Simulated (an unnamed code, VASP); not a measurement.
## BP: VASP beside the unnamed code

Wanted: the spread between two codes on one cell, functional and k mesh. The structure shown is the start of the unnamed-code relaxation below; VASP solves that cell, so the two are compared at the walk's first step.

Program: the unnamed code. Level of theory: plane waves, with VASP 6.6.1 beside it; PBE. Results are calculated unless marked as measured.

## Step 1: Starting point

The structure is trigonal, space group R3m (No. 160). The conventional cell has a = 3.184 Å, b = 3.184 Å, c = 7.878 Å, α = 90.00°, β = 90.00°, γ = 120.00°. Nearest to B lie 4 P at 1.95 to 1.97 Å. Nearest to P lie 4 B at 1.95 to 1.97 Å. Farther neighbours are not listed.

Coordinates:

```cif
data_structure
_symmetry_space_group_name_H-M 'R3m:H'
_symmetry_Int_Tables_number 160
_cell_length_a 3.1839
_cell_length_b 3.1839
_cell_length_c 7.8777
_cell_angle_alpha 90.000
_cell_angle_beta 90.000
_cell_angle_gamma 120.000
_cell_volume 69.16
loop_
_atom_site_label
_atom_site_type_symbol
_atom_site_symmetry_multiplicity
_atom_site_Wyckoff_symbol
_atom_site_fract_x
_atom_site_fract_y
_atom_site_fract_z
_atom_site_occupancy
B1 B 3 a 0.00000 0.00000 0.00000 1
P1 P 3 a 0.00000 0.00000 0.25000 1
```

## Step 2: unnamed code: relaxation, PBE

The unnamed code runs on its PAW soft_1 files.

The two programs are compared at the cell with which this relaxation starts, whose forces are those of its first step.

input.yaml

```yaml
crystal:
  lattice:
    - [0.0151607031, 2.2665251155, 2.2665251155]
    - [2.2665251155, 0.0151607031, 2.2665251155]
    - [2.2665251155, 2.2665251155, 0.0151607031]
  atoms:
    - { symbol: B, position: [0.0, 0.0, 0.0] }
    - { symbol: P, position: [0.75, 0.75, 0.75] }
  conventional_axes: [[-1, 1, 0], [0, -1, 1], [1, 1, 1]]
kpoints:
  mp_grid: { grid: [12, 12, 12] }
hamiltonian:
  xc: pbe
  pseudopotentials: { kind: paw, paw: { folder: soft_1 } }
scf:
  occupations: { method: gaussian, width: 0.02 }
output:
  forces: true
  stress: true
  eigenvalues: true
relax:
  adjacent_minimum: "off"
  f_tol: 0.001
  max_steps: 60
  cell: { stress_tol: 0.01, fix: [a, b, gamma] }
```

Launch:

```sh
> dft run input.yaml --threads 4 --pin off --max-ram 10240MiB --backend cpu --events-out ev --progress --plain --runs-dir out
```

Numbers of over 12 decimals in the logs are rounded to 6 here.

Output:

```text
Engine: dft, aarch64-unknown-linux-gnu
Pseudopotentials: kind: paw
Pseudopotential: B, paw, valence charge 3, recommended cutoff 420 eV (normal), soft_1/B.paw
Pseudopotential: P, paw, valence charge 5, recommended cutoff 420 eV (normal), soft_1/P.paw
Functional definition: PBE
  parameter kappa = 0.804
  parameter beta = 0.066725
  exchange = pbe_x(kappa = kappa, mu = beta*pi^2/3)
  correlation = pbe_c(beta = beta)
Crystal: 2 atoms, lattice volume = 23.053 Å³
Basis set: ecut = 420 eV, 459 PW (Γ), exchange–correlation on 48×48×48 points (8 copies of the dense FFT grid, shifted against one another)
Bands: 8, of which v1, the nominal top of the filled ones, is band 4 counted from 1 (3 counted from 0)
Symmetry: 6 space group operations
Space group: R3m (ITA 160), of the structure as read, at distance tolerance 2.8e-5 Å
k-points: 189 of 1728 (time reversal used)
Non-local potential: B, projectors of the file, l = 0: 2, l = 1: 2, l = 2: 1
Non-local potential: P, projectors of the file, l = 0: 2, l = 1: 2, l = 2: 1
PAW form: soft (Blöchl's): semilocal exchange-correlation on the pseudo side does not see the compensation charge
PAW one-centre angular grid: B, 110 points (default); XC on 64 Gauss nodes
PAW one-centre angular grid: P, 110 points (default); XC on 64 Gauss nodes
Initial density: superposition of atomic densities (chi_scale 0.1, normalization cell, long waves kept (reshape's long-wave potential 0.00 eV rms))
Initial wavefunctions: pseudopotential atomic-orbital guess
Functional: x = pbe(κ = 0.804, μ = 0.219515), c = pbe(β = 0.066725)
SCF iter   1: F=—  HF=-913.178364 eV  |F-HF|=—  |Δ(HF+E_count)|=         —  Δρ=9.35e-2  dr2=2.26e0  ethr=3.10e-3  ⟨swp⟩=6.3  Hψ=14458  notcnv=0
preconditioner: auto → none  [insulator: Δε(μ)=1.937 eV  Ē_g=13.038 eV  σ=0.020 eV  W_gap=1.00  n_scr=0 (ndim 8)  ℏωp=21.9 eV  f_vac=0.000  D(μ)=0.00/eV (n_scr^D=0)  ε∞_Penn≈3.8]
SCF iter   2: F=—  HF=-912.483135 eV  |F-HF|=—  |Δ(HF+E_count)|=   6.95e-1  Δρ=3.06e-2  dr2=1.62e-1  ethr=3.10e-3  ⟨swp⟩=3.1  Hψ=4678  notcnv=0
SCF iter   3: F=—  HF=-912.444621 eV  |F-HF|=—  |Δ(HF+E_count)|=   3.85e-2  Δρ=1.22e-2  dr2=2.17e-2  ethr=2.02e-3  ⟨swp⟩=3.0  Hψ=2992  notcnv=0
SCF iter   4: F=—  HF=-912.441291 eV  |F-HF|=—  |Δ(HF+E_count)|=   3.33e-3  Δρ=1.45e-3  dr2=2.33e-4  ethr=2.71e-4  ⟨swp⟩=2.7  Hψ=2746  notcnv=0
SCF iter   5: F=—  HF=-912.441360 eV  |F-HF|=—  |Δ(HF+E_count)|=   6.93e-5  Δρ=1.18e-4  dr2=1.78e-6  ethr=2.91e-6  ⟨swp⟩=2.6  Hψ=2487  notcnv=0
SCF iter   6: F=—  HF=-912.441361 eV  |F-HF|=—  |Δ(HF+E_count)|=   6.27e-7  Δρ=1.18e-5  dr2=3.54e-8  ethr=1.25e-9  ⟨swp⟩=7.3  Hψ=9252  notcnv=0
SCF iter   7: F=-912.441361 eV  HF=-912.441361 eV  |F-HF|=2.43e-11  |Δ(HF+E_count)|=   8.61e-9  Δρ=1.21e-6  dr2=3.33e-10  ethr=4.43e-10  ⟨swp⟩=2.6  Hψ=5312  notcnv=0
SCF 1 converged in 7 iterations: F = -912.441361 eV  dr2 = 3.33e-10
  greatest PAW one-centre occupation: 0.766 electrons in one spin orbital (limit 2), on the P atom at site 1 (counted from 0), in its partial waves of l = 0
relax step   1: F+E_penalty+E_count = -912.44136054 eV  Δ(F+E_penalty+E_count) = +0.000e0 eV  max|allowed force component| = 5.090e-2 eV/Å  Δτ_max = 0.0000 Å  P = +3.416 GPa  Ω = 23.053 Å³  fix = [a, b, gamma]  reactions: a +4.836, b +4.836 GPa  (7 SCF iters, dr2 threshold 1.00e-7 eV, accepted)
[...]
relax step   2: F+E_penalty+E_count = -912.44164310 eV  Δ(F+E_penalty+E_count) = -2.826e-4 eV  max|allowed force component| = 1.242e-2 eV/Å  Δτ_max = 0.0022 Å  P = +3.012 GPa  Ω = 23.106 Å³  energy of the carried Pulay correction = -2.462e-5 eV  fix = [a, b, gamma]  reactions: a +4.615, b +4.615 GPa  (4 SCF iters, dr2 threshold 2.00e-7 eV, accepted)
[...]
relax step   3: F+E_penalty+E_count = -912.44165528 eV  Δ(F+E_penalty+E_count) = -1.218e-5 eV  max|allowed force component| = 5.222e-3 eV/Å  Δτ_max = 0.0003 Å  P = +3.024 GPa  Ω = 23.104 Å³  energy of the carried Pulay correction = -2.376e-5 eV  fix = [a, b, gamma]  reactions: a +4.597, b +4.597 GPa  (3 SCF iters, dr2 threshold 9.24e-8 eV, accepted)
[...]
relax step   4: F+E_penalty+E_count = -912.44166146 eV  Δ(F+E_penalty+E_count) = -6.184e-6 eV  max|allowed force component| = 1.981e-5 eV/Å  Δτ_max = 0.0002 Å  P = +3.061 GPa  Ω = 23.099 Å³  energy of the carried Pulay correction = -2.133e-5 eV  fix = [a, b, gamma]  reactions: a +4.593, b +4.593 GPa  (3 SCF iters, dr2 threshold 3.77e-8 eV, accepted)
[...]
relax step   5: F+E_penalty+E_count = -912.44168229 eV  Δ(F+E_penalty+E_count) = -2.083e-5 eV  max|allowed force component| = 1.791e-5 eV/Å  Δτ_max = 0.0000 Å  P = +3.063 GPa  Ω = 23.099 Å³  fix = [a, b, gamma]  reactions: a +4.594, b +4.594 GPa  stress off target by 8.80e-4 GPa on what of the cell is left free  SCF on the basis re-selected at this cell (its energy is not comparable with the rows above)  (5 SCF iters)
basis re-selected at this cell: Δ(F+E_penalty+E_count) = -2.083e-5 eV, ΔP = +0.002 GPa vs the last step (what re-selecting the basis moved, of the pressure what is left beyond the Pulay correction that the steps carried, after the strain that the cell walked since its last selection, with what the two solves' SCF thresholds leave and, on support functions, any second-order correction that the steps lacked; it is no m [...]
SCF converged after 5 iterations
Free energy (F): -912.441682 eV
Harris-Foulkes:  -912.441682 eV  (|F-HF|=3.41e-13)
Internal energy: -912.441682 eV  (E = F + TS)
E sigma→0 (E₀):  -912.441682 eV
Fermi energy:    10.025310 eV
--- Per-component energies (eV) ---
  E_band       = 22.912701
  E_kinetic    = 121.234055
  E_local      = -60.728805  (includes V_loc(G=0)·N_el)
  E_nonlocal   = 39.930231
  E_hartree    = 17.014168
  E_xc         = -107.023231
  E_vxc        = -101.346226  (∫ρ·V_xc dr)
  E_paw        = -636.293812  (= ΣΔE_a)
  E_vpaw       = -10.204894  (= ΣTr[D̂ρ^β])
  E_aug_tail   = 0.000006  (compensation charges beyond the density's cutoff)
  E_ewald      = -286.574294
  E_smearing   = -0.000000  (= −TS)
  E_closure    = -0.000000  (closes the sum)
  Σ components = -912.441682   (vs F -912.441682, Δ=0.00e0)
--- Forces (eV/Å), atoms counted from 1 ---
  atom   1  B      0.00001790     0.00001790     0.00001790
  atom   2  P     -0.00001792    -0.00001792    -0.00001792
  max |Σ_I F_I| component: 2.31e-8 eV/Å
--- Stress (GPa, compression-positive) ---
        3.063004      -1.531062      -1.531062
       -1.531062       3.063004      -1.531062
       -1.531062      -1.531062       3.063004
  P = ⅓ Tr σ = 3.0630 GPa (30.630 kbar)
--- Band table (eV; the first three rows and the last of 189) ---
  k-point 0: bands = ["-6.1589", "9.3264", "9.4357", "9.4357", "12.6806", "12.8880", "12.8880", "16.9514"]
  k-point 1: bands = ["-6.0317", "8.4683", "9.1223", "9.2152", "12.9870", "13.1883", "13.2136", "17.3188"]
  k-point 2: bands = ["-5.6532", "6.5853", "8.6673", "8.7497", "13.4183", "13.6528", "13.8003", "18.2147"]
  k-point 188: bands = ["-2.8884", "0.2740", "7.7162", "7.7162", "13.4107", "14.1868", "14.1868", "19.6491"]
--- Relaxed structure (4 steps of the walk, 4 accepted, 1 SCFs on fresh bases) ---
  F+E_penalty+E_count = -912.44168229 eV   max|allowed force component| = 1.791e-5 eV/Å   (the final SCF, on the basis selected at the relaxed cell)
  cell:  # Å, volume = 23.0988 Å³
    - [0.018159, 2.269524, 2.269524]
    - [2.269524, 0.018159, 2.269524]
    - [2.269524, 2.269524, 0.018159]
  atoms:
    - { symbol: B, position: [-0.000345404, -0.000345404, -0.000345404] }
    - { symbol: P, position: [0.750345, 0.750345, 0.750345] }
```

The job ended after 5.5 s (4 threads of Arm Neoverse V2, shared host; peak memory 0.34 GiB).

Reading the cycles: dr2 is the Hartree energy of the density residual (eV), the measure of convergence; HF is the Harris–Foulkes estimate of the energy, which meets the free energy F at convergence.

## Step 3: VASP: single point, PBE, start cell, pair 1

The same cell, functional, mesh and smearing now go to VASP, with its own data sets.

Lines of VASP's logs that name or quote its potential files are left out.

INCAR

```
SYSTEM = BP
PREC = Accurate
ENCUT = 420
EDIFF = 1E-06
NELM = 120
ISMEAR = 0
SIGMA = 0.02
LREAL = .FALSE.
ALGO = Normal
GGA = PE
NBANDS = 10
LORBIT = 11
LWAVE = .FALSE.
LCHARG = .FALSE.
ISIF = 2
LASPH = .TRUE.
GGA_COMPAT = .FALSE.
EFERMI = MIDGAP
```

POSCAR

```
BP
1.0
    0.0151610000      2.2665250000      2.2665250000
    2.2665250000      0.0151610000      2.2665250000
    2.2665250000      2.2665250000      0.0151610000
B P
1 1
Direct
    0.0000000000      0.0000000000      0.0000000000
    0.7499999450      0.7499999450      0.7499999450
```

KPOINTS

```
Automatic mesh
0
Gamma
12 12 12
0 0 0
```

PAW data sets: B and P (PBE family, release 64).

Launch:

```sh
> mpirun -np 1 vasp_std
```

Output:

```text
[banner, memory and clock lines left out]
running    1 mpi-ranks, on    1 nodes
 distrk:  each k-point on    1 cores,    1 groups
 distr:  one band on    1 cores,    1 groups

 POSCAR found type information on POSCAR B P
 POSCAR found :  2 types and       2 ions
 LDA part: xc-table for (Slater+PW92), standard interpolation
 POSCAR, INCAR and KPOINTS ok, starting setup
 FFT: planning ... GRIDC
 FFT: planning ... GRID_SOFT
 FFT: planning ... GRID
 WAVECAR not read
 entering main loop
       N       E                     dE             d eps       ncg     rms          rms(c)
DAV:   1     0.614865000607E+01    0.61487E+01   -0.35459E+03  3820   0.609E+02
DAV:   2    -0.131645608875E+02   -0.19313E+02   -0.18378E+02  5426   0.100E+02
DAV:   3    -0.136586509184E+02   -0.49409E+00   -0.49299E+00  4576   0.144E+01
DAV:   4    -0.136607438634E+02   -0.20929E-02   -0.20927E-02  4630   0.106E+00
DAV:   5    -0.136607528072E+02   -0.89439E-05   -0.89437E-05  4484   0.642E-02    0.735E+00
DAV:   6    -0.130265372590E+02    0.63422E+00   -0.14884E+00  4194   0.569E+00    0.398E+00
DAV:   7    -0.129317294684E+02    0.94808E-01   -0.25405E-01  4896   0.268E+00    0.133E+00
DAV:   8    -0.129236648835E+02    0.80646E-02   -0.28728E-02  4374   0.996E-01    0.212E-01
DAV:   9    -0.129239788921E+02   -0.31401E-03   -0.65113E-04  4342   0.187E-01    0.128E-01
DAV:  10    -0.129241747678E+02   -0.19588E-03   -0.28189E-04  4450   0.110E-01    0.292E-02
DAV:  11    -0.129241841641E+02   -0.93963E-05   -0.10296E-05  4878   0.228E-02    0.321E-02
DAV:  12    -0.129241851465E+02   -0.98238E-06   -0.36799E-06  4242   0.105E-02
   1 F= -.12924185E+02 E0= -.12924185E+02  d E =0.000000E+00
```

Hardware: 1 MPI rank of Intel Xeon 6975P-C (Granite Rapids), shared host.

From OUTCAR (step 3):

```text
ion  position               nearest neighbor table
   1  0.000  0.000  0.000-   2 1.95   2 1.95   2 1.95   2 1.97
   2  0.750  0.750  0.750-   1 1.95   1 1.95   1 1.95   1 1.97

  LATTYP: Found a trigonal (rhomboedric) cell.
 ALAT       =     3.2053862493
 COS(alpha) =     0.5066777591

 Subroutine GETGRP returns: Found  6 space group operations
 (whereof  6 operations were pure point group operations)

The static configuration has the point symmetry C_3v.

 Found    189 irreducible k-points:

   k-points           NKPTS =    189   k-points in BZ     NKDIM =    189   number of bands    NBANDS=     10

   dimension x,y,z NGX =    24 NGY =   24 NGZ =   24
   dimension x,y,z NGXF=    48 NGYF=   48 NGZF=   48

   ENCUT  =  420.0 eV  30.87 Ry    5.56 a.u.   5.36  5.36  5.36*2*pi/ulx,y,z

   NELECT =       8.0000    total number of electrons

 k-points in reciprocal lattice and weights: Automatic mesh
   0.00000000  0.00000000  0.00000000       0.001
   0.08333333 -0.00000000  0.00000000       0.003
   0.16666667 -0.00000000 -0.00000000       0.003
   0.25000000 -0.00000000 -0.00000000       0.003
   0.33333333 -0.00000000 -0.00000000       0.003
   0.41666667  0.00000000  0.00000000       0.003
   0.50000000 -0.00000000 -0.00000000       0.002
   0.08333333  0.08333333 -0.00000000       0.003
   0.16666667  0.08333333 -0.00000000       0.007
[...]
-0.41666667  0.50000000  0.41666667       0.003
   0.50000000  0.50000000  0.50000000       0.001

 average (electrostatic) potential at core
       1 -24.6002       2 -81.1261

 E-fermi :   8.2028

 k-point     1 :       0.0000    0.0000    0.0000
  band No.  band energies     occupation
      1      -7.9888      2.00000
      2       7.5714      2.00000
      3       7.6017      2.00000
      4       7.6017      2.00000
      5      10.8685      0.00000
      6      11.0819      0.00000
      7      11.0819      0.00000
      8      15.1774      0.00000
      9      19.1977      0.00000
    ...

 k-point     2 :       0.0833   -0.0000    0.0000
  band No.  band energies     occupation
      1      -7.8614      2.00000
      2       6.6428      2.00000
      3       7.3542      2.00000
      4       7.3818      2.00000
      5      11.1773      0.00000
      6      11.3844      0.00000
      7      11.4137      0.00000
      8      15.5416      0.00000
      9      19.1997      0.00000
    ...

 k-point     3 :       0.1667   -0.0000   -0.0000
  band No.  band energies     occupation
      1      -7.4826      2.00000
      2       4.7582      2.00000
      3       6.8945      2.00000
      4       6.9176      2.00000
      5      11.6233      0.00000
      6      11.8501      0.00000
      7      12.0041      0.00000
      8      16.4328      0.00000
      9      18.4998      0.00000
    ...

  Total        0.4636532      0.4636532      0.4636532     -0.2045838     -0.2045838     -0.2045838
  in kB       32.2234312     32.2234312     32.2234312    -14.2183674    -14.2183674    -14.2183674
  external PRESSURE =      32.2234312 kB  Pullay stress =       0.0000000 kB

  energy-cutoff  :      420.00
  volume of cell :       23.05
      direct lattice vectors                 reciprocal lattice vectors
     0.015161000  2.266525000  2.266525000    -0.222827894  0.221347281  0.221347281
     2.266525000  0.015161000  2.266525000     0.221347281 -0.222827894  0.221347281
     2.266525000  2.266525000  0.015161000     0.221347281  0.221347281 -0.222827894

 POSITION                                       TOTAL-FORCE (eV/Angst)
 -----------------------------------------------------------------------------------
      0.00000      0.00000      0.00000        -0.050456     -0.050456     -0.050456
      3.41116      3.41116      3.41116         0.050456      0.050456      0.050456
 -----------------------------------------------------------------------------------
    total drift:                                0.000002      0.000002      0.000002

  FREE ENERGIE OF THE ION-ELECTRON SYSTEM (eV)
  ---------------------------------------------------
  free  energy   TOTEN  =       -12.9241851465 eV

  energy  without entropy=      -12.9241851465  energy(sigma->0) =      -12.92418515

 total charge
# of ion       s       p       d       tot
------------------------------------------
    1        0.671   1.290   0.000   1.961
    2        0.993   1.585   0.000   2.578
--------------------------------------------------
tot          1.664   2.875   0.000   4.539

[... 3 further parts left out ...]
```

The run ends at a pressure of 3.22 GPa, with forces up to 0.087 eV/Å.

## Step 4: Differences

Forces (eV/Å; atoms numbered as in POSCAR):

```
atom         unnamed x, y, z            VASP x, y, z
  B1  -0.051, -0.051, -0.051  -0.050, -0.050, -0.050
  P2     0.051, 0.051, 0.051     0.050, 0.050, 0.050
```

The forces differ by 0.5 meV/Å r.m.s., which is 0.9 % of the r.m.s. force of 0.050 eV/Å (both taken over all components).

## Step 5: unnamed code: relaxation, PBE

The two programs are compared at the cell with which this relaxation starts, whose forces are those of its first step. The cell compared in this pair holds 22.63 Å³, against 23.05 Å³ for the pair before.

The structure compared here is the start of the unnamed-code relaxation; VASP solves that cell, so the two are compared at the walk's first step.

input.yaml, the sections that differ from step 2:

```yaml
crystal:
  lattice:
    - [0.0333199695, 2.2619433272, 2.2619433272]
    - [2.2619433272, 0.0333199695, 2.2619433272]
    - [2.2619433272, 2.2619433272, 0.0333199695]
  atoms:
    - { symbol: B, position: [-0.0003454043, -0.0003454043, -0.0003454043] }
    - { symbol: P, position: [0.7503454043, 0.7503454043, 0.7503454043] }
  conventional_axes: [[-1, 1, 0], [0, -1, 1], [1, 1, 1]]
# kpoints, hamiltonian, scf, output, relax: as in step 2
```

Launch:

```sh
> dft run input.yaml --threads 4 --pin off --max-ram 10240MiB --backend cpu --events-out ev --progress --plain --runs-dir out
```

Output:

```text
[...]
Crystal: 2 atoms, lattice volume = 22.635 Å³
Basis set: ecut = 420 eV, 435 PW (Γ), exchange–correlation on 48×48×48 points (8 copies of the dense FFT grid, shifted against one another)
Bands: 8, of which v1, the nominal top of the filled ones, is band 4 counted from 1 (3 counted from 0)
Symmetry: 6 space group operations
[...]
k-points: 189 of 1728 (time reversal used)
[...]
--- Band table (eV; the first three rows and the last of 189) ---
[...]
--- Relaxed structure (4 steps of the walk, 4 accepted, 1 SCFs on fresh bases) ---
[...]
cell:  # Å, volume = 22.6814 Å³
    - [0.036462, 2.265085, 2.265085]
    - [2.265085, 0.036462, 2.265085]
    - [2.265085, 2.265085, 0.036462]
  atoms:
    - { symbol: B, position: [-0.000724487, -0.000724487, -0.000724487] }
    - { symbol: P, position: [0.750724, 0.750724, 0.750724] }
[key lines of the parts left out:]
SCF converged after 5 iterations
Free energy (F): -912.421241 eV
Fermi energy:    10.275913 eV
P = ⅓ Tr σ = 6.3798 GPa (63.798 kbar)
```

The job ended after 5.4 s (4 threads of Arm Neoverse V2, shared host; peak memory 0.34 GiB).

## Step 6: VASP: single point, PBE, start cell, pair 2

The same cell, functional, mesh and smearing now go to VASP, with its own data sets.

INCAR is that of step 3.

POSCAR

```
BP
1.0
    0.0333200000      2.2619430000      2.2619430000
    2.2619430000      0.0333200000      2.2619430000
    2.2619430000      2.2619430000      0.0333200000
B P
1 1
Direct
    0.9996546129      0.9996546129      0.9996546129
    0.7503454968      0.7503454968      0.7503454968
```

KPOINTS is that of step 3.

Launch:

```sh
> mpirun -np 1 vasp_std
```

Output:

```text
[... set-up lines as in an earlier step ...]
 entering main loop
       N       E                     dE             d eps       ncg     rms          rms(c)
DAV:   1     0.631735440872E+01    0.63174E+01   -0.35768E+03  3788   0.610E+02
DAV:   2    -0.132219134947E+02   -0.19539E+02   -0.18596E+02  5238   0.102E+02
DAV:   3    -0.136808426527E+02   -0.45893E+00   -0.45815E+00  4722   0.145E+01
DAV:   4    -0.136825810544E+02   -0.17384E-02   -0.17382E-02  4592   0.100E+00
[...]
DAV:  11    -0.129041099941E+02   -0.88424E-05   -0.96503E-06  4882   0.224E-02    0.320E-02
DAV:  12    -0.129041110670E+02   -0.10729E-05   -0.34184E-06  4256   0.106E-02    0.736E-03
DAV:  13    -0.129041110224E+02    0.44592E-07   -0.86022E-08  2050   0.213E-03
   1 F= -.12904111E+02 E0= -.12904111E+02  d E =0.000000E+00
```

(Part 1 of 2 ends here.)

[Lines on the potential files, build, host, timing and source positions are cut from VASP's logs without a mark.]

[Logs are printed without paths, hosts, clocks, repeated set-up lines and the standing remarks that a program may print on its own settings, such as how far it seeks lower states.]

[Hosts, paths, dates, database ids (printed as entryN), source tags and the programs' standing remarks are cut or masked in the printed files.]

[VASP runs that did not converge can be left out without a line of their own.]
